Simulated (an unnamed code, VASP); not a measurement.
# TePb in two plane-wave programs

Aim: how closely do two programs agree when they are given the same cell, functional and k mesh? The cell is taken from a series of runs on this material, whose earlier steps may have relaxed, scaled, displaced or heated it; both programs get it as it stands.

Calculated with the unnamed code; plane waves, with VASP 6.6.1 beside it; LDA.

**1. Starting point**

The structure is cubic, space group Fm-3m (No. 225). Conventional cell: a = 6.380 Å, b = 6.380 Å, c = 6.380 Å, α = 90.00°, β = 90.00°, γ = 90.00°. Nearest to Te lie 6 Pb at 3.19 Å. Nearest to Pb lie 6 Te at 3.19 Å. Farther neighbours and most contacts between anions are not listed.

**2. VASP: zone-centre phonons, LDA**

Second derivatives magnify differences that forces hide, and they need a tight electronic threshold.

Lines of VASP's logs that name or quote its potential files are left out.

The input, INCAR:

```
SYSTEM = TePb
PREC = Accurate
ENCUT = 500
EDIFF = 1E-08
NELM = 120
ISMEAR = -1
SIGMA = 0.03
LREAL = .FALSE.
ALGO = Normal
GGA = PW92
NELECT = 19.935069
NBANDS = 15
LORBIT = 11
LWAVE = .FALSE.
LCHARG = .FALSE.
ISIF = 2
IBRION = 8
LASPH = .TRUE.
GGA_COMPAT = .FALSE.
KPAR = 2
```

The input, POSCAR:

```
TePb
1.0
    0.0000000000      3.1901259286      3.1901259286
    3.1901259286      0.0000000000      3.1901259286
    3.1901259286      3.1901259286      0.0000000000
Te Pb
1 1
Direct
    0.5000000000      0.5000000000      0.5000000000
    0.0000000000      0.0000000000      1.0000000000
```

The input, KPOINTS:

```
Automatic mesh
0
Gamma
24 24 24
0 0 0
```

PAW data sets: Te and Pb_d (LDA family, release 64).

Command:

```console
$ mpirun -np 2 vasp_std
```

Numbers of over 12 decimals in the logs are rounded to 6 here.

Output:

```text
[banner, memory and clock lines left out]
running    2 mpi-ranks, on    1 nodes
 distrk:  each k-point on    1 cores,    2 groups
 distr:  one band on    1 cores,    1 groups

 POSCAR found type information on POSCAR TePb
 POSCAR found :  2 types and       2 ions
|                                                                             |
|               ----> ADVICE to this user running VASP <----                  |
|                                                                             |
|     You enforced a specific xc type in the INCAR file but a different       |
|     [... a line on the potential file left out ...]
|     I HOPE YOU KNOW WHAT YOU ARE DOING!                                     |
|                                                                             |

 LDA part: xc-table for (Slater(with rela. corr.)+PW92), standard interpolation
 POSCAR, INCAR and KPOINTS ok, starting setup
 FFT: planning ... GRIDC
 FFT: planning ... GRID_SOFT
 FFT: planning ... GRID
 WAVECAR not read
 entering main loop
       N       E                     dE             d eps       ncg     rms          rms(c)
DAV:   1     0.147911385168E+03    0.14791E+03   -0.85393E+03 12451   0.118E+03
DAV:   2     0.985578226652E+00   -0.14693E+03   -0.14339E+03 13062   0.319E+02
DAV:   3    -0.898309976461E+01   -0.99687E+01   -0.99080E+01 16331   0.891E+01
DAV:   4    -0.923462570358E+01   -0.25153E+00   -0.25129E+00 15372   0.169E+01
DAV:   5    -0.924339922322E+01   -0.87735E-02   -0.87731E-02 17947   0.268E+00BRMIX: very serious problems
 the old and the new charge density differ
 old charge density:    20.00000 new   19.93507
BRMIX: very serious problems
 the old and the new charge density differ
 old charge density:    20.00000 new   19.93507
    0.359E+00
DAV:   6    -0.914651275049E+01    0.96886E-01   -0.21500E-01 18676   0.404E+00    0.224E+00
DAV:   7    -0.913925573799E+01    0.72570E-02   -0.61835E-02 16548   0.143E+00    0.864E-01
DAV:   8    -0.913866993116E+01    0.58581E-03   -0.77843E-03 15589   0.950E-01    0.108E-01
DAV:   9    -0.913860052623E+01    0.69405E-04   -0.10168E-03 19118   0.338E-01    0.326E-02
DAV:  10    -0.913859121203E+01    0.93142E-05   -0.77057E-05 15846   0.789E-02    0.222E-02
DAV:  11    -0.913859245796E+01   -0.12459E-05   -0.17276E-05 17253   0.262E-02    0.834E-03
DAV:  12    -0.913859226451E+01    0.19345E-06   -0.12544E-06 14364   0.855E-03    0.518E-03
DAV:  13    -0.913859224968E+01    0.14825E-07   -0.11272E-07 16954   0.217E-03    0.226E-03
DAV:  14    -0.913859224075E+01    0.89303E-08   -0.41541E-08 12962   0.250E-03
   1 F= -.91385922E+01 E0= -.91375993E+01  d E =-.198580E-02
 Linear response reoptimize wavefunctions to high precision
DAV:   1    -0.913859224133E+01   -0.58048E-09   -0.65089E-09 14665   0.734E-04
DAV:   2    -0.913859224134E+01   -0.10687E-10   -0.12511E-10  9268   0.977E-05
 Linear response DOF=           2
 Linear response progress:
  Degree of freedom:   1/  2
       N       E                     dE             d eps       ncg     rms          rms(c)
RMM:   1    -0.510123230070E-01   -0.51012E-01    0.39407E-02 66287   0.982E-01
RMM:   2    -0.490068814989E-01    0.20054E-02   -0.11494E-03 56047   0.337E-01    0.544E-02
RMM:   3    -0.494365427199E-01   -0.42966E-03   -0.85116E-04 60288   0.151E-01    0.511E-02
RMM:   4    -0.495731295350E-01   -0.13659E-03   -0.44604E-05 56327   0.475E-02    0.265E-02
RMM:   5    -0.496925327624E-01   -0.11940E-03   -0.12861E-05 57491   0.254E-02    0.345E-03
RMM:   6    -0.496895531428E-01    0.29796E-05   -0.77931E-07 58428   0.790E-03    0.155E-03
RMM:   7    -0.496870098991E-01    0.25432E-05   -0.12107E-07 55948   0.270E-03    0.342E-04
RMM:   8    -0.496872401915E-01   -0.23029E-06   -0.62114E-09 59147   0.978E-04    0.333E-04
RMM:   9    -0.496873105888E-01   -0.70397E-07    0.61780E-09 59695   0.379E-04    0.289E-04
RMM:  10    -0.496868872209E-01    0.42337E-06    0.11094E-08 58226   0.158E-04    0.485E-05
RMM:  11    -0.496869892254E-01   -0.10200E-06    0.10240E-08 56876   0.799E-05    0.419E-05
RMM:  12    -0.496869937875E-01   -0.45621E-08    0.12063E-08 62487   0.354E-05    0.185E-05
 first order change of Fermi-energy   0.66353E-03
 force on displaced ion       1 direction 1 :  -0.780   0.000   0.000
 Linear response progress:
  Degree of freedom:   2/  2
       N       E                     dE             d eps       ncg     rms          rms(c)
RMM:   1    -0.335805005812E+00   -0.33581E+00   -0.22553E-01 44786   0.538E+00
RMM:   2    -0.337392567451E+00   -0.15876E-02   -0.71653E-03 49896   0.825E-01    0.643E-02
RMM:   3    -0.337231033193E+00    0.16153E-03   -0.77609E-04 56150   0.240E-01    0.373E-02
RMM:   4    -0.336937995626E+00    0.29304E-03   -0.71102E-05 53305   0.813E-02    0.411E-03
RMM:   5    -0.336937305107E+00    0.69052E-06   -0.11688E-05 56311   0.272E-02    0.160E-03
RMM:   6    -0.336943564462E+00   -0.62594E-05   -0.21020E-06 56250   0.108E-02    0.702E-04
RMM:   7    -0.336941870868E+00    0.16936E-05   -0.25211E-07 55725   0.348E-03    0.267E-04
RMM:   8    -0.336943524731E+00   -0.16539E-05   -0.66854E-08 56844   0.146E-03    0.433E-05
RMM:   9    -0.336943718177E+00   -0.19345E-06   -0.17440E-08 56792   0.624E-04    0.123E-05
RMM:  10    -0.336943971196E+00   -0.25302E-06   -0.45416E-09 57378   0.302E-04    0.738E-06
RMM:  11    -0.336943984291E+00   -0.13095E-07   -0.12012E-09 57464   0.162E-04    0.402E-06
RMM:  12    -0.336943946786E+00    0.37506E-07   -0.36174E-09 57396   0.971E-05    0.275E-06
RMM:  13    -0.336943944678E+00    0.21077E-08   -0.39607E-09 52693   0.663E-05    0.237E-06
 first order change of Fermi-energy  -0.20160E-03
 force on displaced ion       2 direction 1 :  -0.781   0.000   0.000
 Linear response finished
```

Parts of OUTCAR (step 2):

```text
NELECT = 19.935069

 ion  position               nearest neighbor table
   1  0.500  0.500  0.500-   2 3.19   2 3.19   2 3.19   2 3.19   2 3.19   2 3.19
   2  0.000  0.000  0.000-   1 3.19   1 3.19   1 3.19   1 3.19   1 3.19   1 3.19

  LATTYP: Found a face centered cubic cell.
 ALAT       =     6.3802518572

 Subroutine GETGRP returns: Found 48 space group operations
 (whereof 48 operations were pure point group operations)

The static configuration has the point symmetry O_h .

 Found    413 irreducible k-points:

   k-points           NKPTS =    413   k-points in BZ     NKDIM =    413   number of bands    NBANDS=     15

   dimension x,y,z NGX =    36 NGY =   36 NGZ =   36
   dimension x,y,z NGXF=    72 NGYF=   72 NGZF=   72

   ENCUT  =  500.0 eV  36.75 Ry    6.06 a.u.   8.23  8.23  8.23*2*pi/ulx,y,z

 k-points in reciprocal lattice and weights: Automatic mesh
   0.00000000  0.00000000  0.00000000       0.000
   0.04166667  0.00000000  0.00000000       0.001
   0.08333333  0.00000000  0.00000000       0.001
   0.12500000  0.00000000  0.00000000       0.001
   0.16666667  0.00000000  0.00000000       0.001
   0.20833333  0.00000000  0.00000000       0.001
   0.25000000  0.00000000  0.00000000       0.001
   0.29166667  0.00000000  0.00000000       0.001
   0.33333333  0.00000000  0.00000000       0.001
[...]
-0.29166667  0.50000000  0.20833333       0.001
  -0.25000000  0.50000000  0.25000000       0.000

 average (electrostatic) potential at core
       1 -88.8376       2 -91.3149

  Total       -0.8159506     -0.8159506     -0.8159506     -0.0000000      0.0000000      0.0000000
  in kB      -20.1335784    -20.1335784    -20.1335784     -0.0000000      0.0000000      0.0000000
  external PRESSURE =     -20.1335784 kB  Pullay stress =       0.0000000 kB

  energy-cutoff  :      500.00
  volume of cell :       64.93
      direct lattice vectors                 reciprocal lattice vectors
     0.000000000  3.190125929  3.190125929    -0.156733625  0.156733625  0.156733625
     3.190125929  0.000000000  3.190125929     0.156733625 -0.156733625  0.156733625
     3.190125929  3.190125929  0.000000000     0.156733625  0.156733625 -0.156733625

 POSITION                                       TOTAL-FORCE (eV/Angst)
 -----------------------------------------------------------------------------------
      3.19013      3.19013      3.19013         0.000000      0.000000      0.000000
      0.00000      0.00000      0.00000        -0.000000      0.000000     -0.000000
 -----------------------------------------------------------------------------------
    total drift:                               -0.000000      0.000000      0.000000

 Eigenvectors and eigenvalues of the dynamical matrix
 ----------------------------------------------------

   1 f  =    1.553947 THz     9.763737 2PiTHz   51.834095 cm-1     6.426606 meV
             X         Y         Z           dx          dy          dz
      3.190126  3.190126  3.190126    -0.786352    0.000000    0.000000
      0.000000  0.000000  0.000000     0.617779    0.000000    0.000000

   2 f  =    1.553947 THz     9.763737 2PiTHz   51.834095 cm-1     6.426606 meV
             X         Y         Z           dx          dy          dz
      3.190126  3.190126  3.190126     0.000000    0.786352    0.000000
      0.000000  0.000000  0.000000     0.000000   -0.617779    0.000000

   3 f  =    1.553947 THz     9.763737 2PiTHz   51.834095 cm-1     6.426606 meV
             X         Y         Z           dx          dy          dz
      3.190126  3.190126  3.190126     0.000000    0.000000    0.786352
      0.000000  0.000000  0.000000     0.000000    0.000000   -0.617779

   4 f/i=    0.000844 THz     0.005302 2PiTHz    0.028145 cm-1     0.003490 meV
             X         Y         Z           dx          dy          dz
      3.190126  3.190126  3.190126     0.000000   -0.617779    0.000000
      0.000000  0.000000  0.000000     0.000000   -0.786352    0.000000

   5 f/i=    0.000844 THz     0.005302 2PiTHz    0.028145 cm-1     0.003490 meV
             X         Y         Z           dx          dy          dz
      3.190126  3.190126  3.190126    -0.617779    0.000000    0.000000
      0.000000  0.000000  0.000000    -0.786352    0.000000    0.000000

   6 f/i=    0.000844 THz     0.005302 2PiTHz    0.028145 cm-1     0.003490 meV
             X         Y         Z           dx          dy          dz
      3.190126  3.190126  3.190126     0.000000    0.000000   -0.617779
      0.000000  0.000000  0.000000     0.000000    0.000000   -0.786352

 ELASTIC MODULI CONTR FROM IONIC RELAXATION (kBar)
 Direction    XX          YY          ZZ          XY          YZ          ZX
 --------------------------------------------------------------------------------
 XX           0.0000      0.0000      0.0000      0.0000      0.0000      0.0000
 YY           0.0000      0.0000      0.0000      0.0000      0.0000      0.0000
 ZZ           0.0000      0.0000      0.0000      0.0000      0.0000      0.0000
 XY           0.0000      0.0000      0.0000      0.0000      0.0000      0.0000
 YZ           0.0000      0.0000      0.0000      0.0000      0.0000      0.0000
 ZX           0.0000      0.0000      0.0000      0.0000      0.0000      0.0000
 --------------------------------------------------------------------------------
```

The cell is charged against a uniform background.

**3. The unnamed code: zone-centre phonons, LDA**

The unnamed code runs on its PAW soft_1 files.

The same cell, functional (in two slightly different forms), mesh and smearing now go to the unnamed code, which takes its cutoff from its data sets.

The input, input.yaml:

```yaml
crystal:
  lattice:
    - [0.0, 3.1901259286, 3.1901259286]
    - [3.1901259286, 0.0, 3.1901259286]
    - [3.1901259286, 3.1901259286, 0.0]
  atoms:
    - { symbol: Te, position: [0.5, 0.5, 0.5] }
    - { symbol: Pb, position: [0.0, 0.0, 0.0] }
total_charge: 0.064931
kpoints:
  mp_grid: { grid: [24, 24, 24] }
hamiltonian:
  xc: lda
  pseudopotentials: { kind: paw, paw: { folder: soft_1 }, xc_functional: pbe }
scf:
  occupations: { method: fermi_dirac, width: 0.03 }
output:
  eigenvalues: true
phonons:
  method: dfpt
```

Command:

```console
$ dft run input.yaml --threads 8 --pin off --max-ram 16384MiB --backend cpu --events-out ev --progress --plain --runs-dir out
```

Output:

```text
Engine: dft, x86_64-unknown-linux-gnu
Pseudopotentials: kind: paw
Pseudopotential: Te, paw, valence charge 16, recommended cutoff 420 eV (normal), soft_1/Te.paw
Pseudopotential: Pb, paw, valence charge 14, recommended cutoff 420 eV (normal), soft_1/Pb.paw
Functional definition: SPW92
  exchange = slater_x
  correlation = pw_c
Crystal: 2 atoms, lattice volume = 64.931 Å³
Basis set: ecut = 420 eV, 1243 PW (Γ), exchange–correlation on 64×64×64 points (8 copies of the dense FFT grid, shifted against one another)
Bands: 19, of which v1, the nominal top of the filled ones, is band 15 counted from 1 (14 counted from 0)
Symmetry: 48 space group operations
k-points: 1063 of 13824 (irreducible under 8 space group operations, time reversal used)
Non-local potential: Te, projectors of the file, l = 0: 2, l = 1: 2, l = 2: 2, l = 3: 1
Non-local potential: Pb, projectors of the file, l = 0: 2, l = 1: 2, l = 2: 2, l = 3: 1
PAW form: soft (Blöchl's): semilocal exchange-correlation on the pseudo side does not see the compensation charge
PAW frozen core: Te, regenerated for the run's functional, and the local potential with it (the file was generated under x = pbe(κ = 0.804, μ = 0.219515), c = pbe(β = 0.066725))
PAW frozen core: Pb, regenerated for the run's functional, and the local potential with it (the file was generated under x = pbe(κ = 0.804, μ = 0.219515), c = pbe(β = 0.066725))
PAW one-centre angular grid: Te, 590 points (default); XC on 64 Gauss nodes
PAW one-centre angular grid: Pb, 590 points (default); XC on 64 Gauss nodes
Initial density: superposition of atomic densities (chi_scale 0.1, normalization cell, long waves kept (reshape's long-wave potential 0.00 eV rms))
Initial wavefunctions: pseudopotential atomic-orbital guess
Functional: x = slater, c = lda
SCF iter   1: F=—  HF=-18433.114643 eV  |F-HF|=—  |Δ(HF+E_count)|=         —  Δρ=2.59e-2  dr2=1.21e0  ethr=3.10e-3  ⟨swp⟩=8.1  Hψ=120812  notcnv=0
preconditioner: auto → Kerker (q_TF=auto, 2.398 Å⁻¹)  [metal: Δε(μ)=0.012 eV  Ē_g=14.381 eV  σ=0.030 eV  W_gap=0.10  n_scr=14 (ndim 8)  ℏωp=20.6 eV  f_vac=0.000  D(μ)=0.62/eV (n_scr^D=0)]
SCF iter   2: F=—  HF=-18432.850332 eV  |F-HF|=—  |Δ(HF+E_count)|=   2.64e-1  Δρ=1.52e-2  dr2=4.31e-1  ethr=3.10e-3  ⟨swp⟩=2.4  Hψ=33503  notcnv=0
SCF iter   3: F=—  HF=-18432.703755 eV  |F-HF|=—  |Δ(HF+E_count)|=   1.47e-1  Δρ=2.43e-3  dr2=2.68e-3  ethr=1.44e-3  ⟨swp⟩=3.0  Hψ=32176  notcnv=0
SCF iter   4: F=—  HF=-18432.706279 eV  |F-HF|=—  |Δ(HF+E_count)|=   2.52e-3  Δρ=9.46e-4  dr2=4.73e-4  ethr=8.94e-6  ⟨swp⟩=2.7  Hψ=50924  notcnv=0
SCF iter   5: F=—  HF=-18432.706391 eV  |F-HF|=—  |Δ(HF+E_count)|=   1.11e-4  Δρ=2.22e-4  dr2=4.50e-5  ethr=1.58e-6  ⟨swp⟩=2.9  Hψ=33451  notcnv=0
SCF iter   6: F=—  HF=-18432.706407 eV  |F-HF|=—  |Δ(HF+E_count)|=   1.59e-5  Δρ=5.13e-5  dr2=3.24e-6  ethr=1.50e-7  ⟨swp⟩=2.0  Hψ=25065  notcnv=0
SCF iter   7: F=—  HF=-18432.706406 eV  |F-HF|=—  |Δ(HF+E_count)|=   5.35e-7  Δρ=1.72e-5  dr2=3.27e-7  ethr=1.08e-8  ⟨swp⟩=2.7  Hψ=30693  notcnv=0
SCF iter   8: F=—  HF=-18432.706406 eV  |F-HF|=—  |Δ(HF+E_count)|=   1.70e-8  Δρ=6.42e-6  dr2=4.47e-8  ethr=1.09e-9  ⟨swp⟩=2.1  Hψ=30253  notcnv=0
SCF iter   9: F=—  HF=-18432.706406 eV  |F-HF|=—  |Δ(HF+E_count)|=   1.57e-8  Δρ=1.19e-6  dr2=1.59e-9  ethr=1.49e-10  ⟨swp⟩=2.0  Hψ=30787  notcnv=0
SCF iter  10: F=—  HF=-18432.706406 eV  |F-HF|=—  |Δ(HF+E_count)|=  2.76e-10  Δρ=3.10e-7  dr2=4.68e-11  ethr=5.32e-12  ⟨swp⟩=2.6  Hψ=29370  notcnv=0
SCF iter  11: F=-18432.706406 eV  HF=-18432.706406 eV  |F-HF|=3.64e-12  |Δ(HF+E_count)|=  1.82e-11  Δρ=5.08e-8  dr2=1.13e-12  ethr=1.00e-12  ⟨swp⟩=7.0  Hψ=110037  notcnv=0
SCF 1 converged in 11 iterations: F = -18432.706406 eV  dr2 = 1.13e-12
  greatest PAW one-centre occupation: 0.999 electrons in one spin orbital (limit 2), on the Te atom at site 0 (counted from 0), in its partial waves of l = 2
DFPT response loops at Γ: preconditioner auto → Kerker (q_TF=auto, 2.398 Å⁻¹) (partly filled bands, converged f_vac=0.011); β = 1.00, the filter's whole step (`scf.mixing.beta` (0.50) is not read by the response loops under this deck's `scf.mixing.preconditioner`; to damp them name `kerker` or `kerker_dos`, under which they read `scf.mixing.beta`, and type it under 1.00, their step now; both keys bind the ground state too); Broyden in place of MSR1
SCF converged after 11 iterations
Free energy (F): -18432.706406 eV
Harris-Foulkes:  -18432.706406 eV  (|F-HF|=3.64e-12)
Internal energy: -18432.704345 eV  (E = F + TS)
E sigma→0 (E₀):  -18432.705376 eV
Entropy (-TS):   -0.002061 eV (-1.030 meV/atom)
Fermi energy:    8.773764 eV
--- Per-component energies (eV) ---
  E_band       = -308.528465
  E_kinetic    = 466.171758
  E_local      = -2669.142821  (includes V_loc(G=0)·N_el)
  E_nonlocal   = 381.086904
  E_hartree    = 1212.047873
  E_xc         = -326.493157
  E_vxc        = -241.503525  (∫ρ·V_xc dr)
  E_paw        = -14607.503272  (= ΣΔE_a)
  E_vpaw       = -669.236568  (= ΣTr[D̂ρ^β])
  E_aug_tail   = 0.000065  (compensation charges beyond the density's cutoff)
  E_ewald      = -2889.472713
  E_core_change = 0.601018  (= ΣΔE_core)
  E_smearing   = -0.002061  (= −TS)
  E_closure    = -0.000000  (closes the sum)
  E_deformation_potential = 0.950635  (in the stress; not in F)
  Σ components = -18432.706406   (vs F -18432.706406, Δ=0.00e0)
--- Band table (eV; the first three rows and the last of 1063) ---
  k-point 0: bands = [... 11 lower, 3.4052, 7.5819, 7.5819, 7.5819, 13.1125, 13.1125, 13.1125, 14.8483]
  k-point 1: bands = [... 11 lower, 3.3472, 7.5866, 7.5866, 7.6170, 12.9960, 13.0300, 13.0300, 14.7963]
  k-point 2: bands = [... 11 lower, 3.1814, 7.6009, 7.6009, 7.7145, 12.6988, 12.8085, 12.8085, 14.6996]
  k-point 1062: bands = [... 11 lower, 0.8443, 5.0162, 5.0162, 8.6585, 10.6318, 14.2696, 14.2696, 15.9681]
--- Phonons (Γ-DFPT): 2 representative perturbations + reference, on 1063 of 13824 k-points (Σ response iterations 6) ---
  k mesh reduced under 8 symmetry operations, with k and −k counted as one. Each operation leaves every solved perturbation unchanged. A smaller set is not used because it would not reduce the number of displacements times k-points to solve
  ASR residual: 8.372e-5 → 0.000e0 eV/Å²; symmetrization residual: 1.500e-5 eV/Å²
  ASR residual per site (eV/Å²): 4.58e-6 8.37e-5
  Γ frequencies (cm⁻¹): 0.00 0.00 0.00 50.31 50.31 50.31
  non-analytic LO–TO correction: not included (Born effective charges unavailable; polar crystals: no LO–TO splitting at Γ)
```

Wall time 76 s (8 threads of Intel Xeon at 2.70GHz, shared host); peak memory 3.4 GiB.

In the SCF lines HF is the Harris–Foulkes energy and dr2 the Hartree energy of the density residual, in eV; the loop may stop once dr2 is under the threshold and the program's other checks hold. Hψ counts applications of the Hamiltonian.

**4. Side by side**

Known differences besides the potentials themselves: the cutoff is 420 eV in the unnamed code and 500 eV in VASP; VASP's log shows a relativistic correction to its local exchange, the unnamed code's none. Total energies have different zeros and are not compared.

Compared:

```tsv
quantity	unnamed code	VASP	difference
optical mode 1 to 3 (cm⁻¹)	50.3	51.8	-2.94 %
```

Modes are paired by rising frequency, not by their patterns, so a pair may set unlike modes beside each other; they are those without the splitting of longitudinal modes. The cell carries a charge of +0.064931 e against a uniform background, so its pressure also hangs on how the neutralising background is counted, and in a defect's cell a gap may be the spacing between its levels.

**5. Results**

```yaml
r_m_s_difference_of_the_optical_zone_centre_modes_each_program_s_sorted_by_frequency_zone_centre_phonons_lda: 1.5 cm⁻¹
difference_in_optical_mode_1_to_3_zone_centre_phonons_lda: -2.9 %
```

What this shows: The r.m.s. difference of the optical zone-centre modes, each program's sorted by frequency is 1.5 cm⁻¹ (zone-centre phonons, LDA). The data sets hold unlike numbers of valence electrons (29.9351 in the unnamed code and 19.9351 in VASP), so part of the differences may come from the potentials. Among the rows given in per cent, the largest difference of the zone-centre phonons, LDA pair is in optical mode 1 to 3, -2.9 %. Such differences can come from data sets, numerical settings and the points named under the comparisons, not from the functional's error against experiment.

[Lines on the potential files, build, host, timing and source positions are cut from VASP's logs without a mark.]

[Logs are printed without paths, hosts, clocks, repeated set-up lines and the standing remarks that a program may print on its own settings, such as how far it seeks lower states.]

[Hosts, paths, dates, database ids (printed as entryN), source tags and the programs' standing remarks are cut or masked in the printed files.]

[VASP runs that did not converge can be left out without a line of their own.]
